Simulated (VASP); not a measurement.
A run of VASP 6.6.1:

INCAR

```
SYSTEM = LaS
ALGO = Normal
EDIFF = 1E-7
ENCUT = 520
GGA = PE
ISIF = 2
ISMEAR = -1
LASPH = .TRUE.
LCHARG = .TRUE.
LELF = .TRUE.
LREAL = .FALSE.
LVHAR = .TRUE.
LWAVE = .FALSE.
NBANDS = 25
NELM = 60
PREC = Accurate
SIGMA = 0.05
```

File KPOINTS:

```
k-points
0
G
  7 7 3
  0 0 0
```

File POSCAR:

```
LaS
1.0
    4.0755040000      0.0000000000      0.0000000000
    0.0000000000      4.0755040000      0.0000000000
    0.0000000000      0.0000000000     10.6002600000
La S
2 2
Direct
    0.5014480000     -0.0084410000      0.3796390000
   -0.0030720000      0.5072100000      0.6198020000
   -0.0135160000      0.5023180000      0.3450270000
    0.4973820000     -0.0080520000      0.6551370000
```

Potentials or basis: VASP PAW PBE potentials, release 64 (La, S).

Launch:

```bash
$ cat potpaw_PBE.64/La/POTCAR potpaw_PBE.64/S/POTCAR > POTCAR
$ mpirun -np 1 vasp_std > vasp.out
```

Hardware: 1 thread of Intel(R) Xeon(R) 6975P-C (Granite Rapids) (shared host).

How long does it take, and how much memory?

Wall time 4.5 min on 1 thread of Intel(R) Xeon(R) 6975P-C (Granite Rapids), on a shared host, peak memory 0.49 GiB. Counts: scf iterations 18, k points 74.
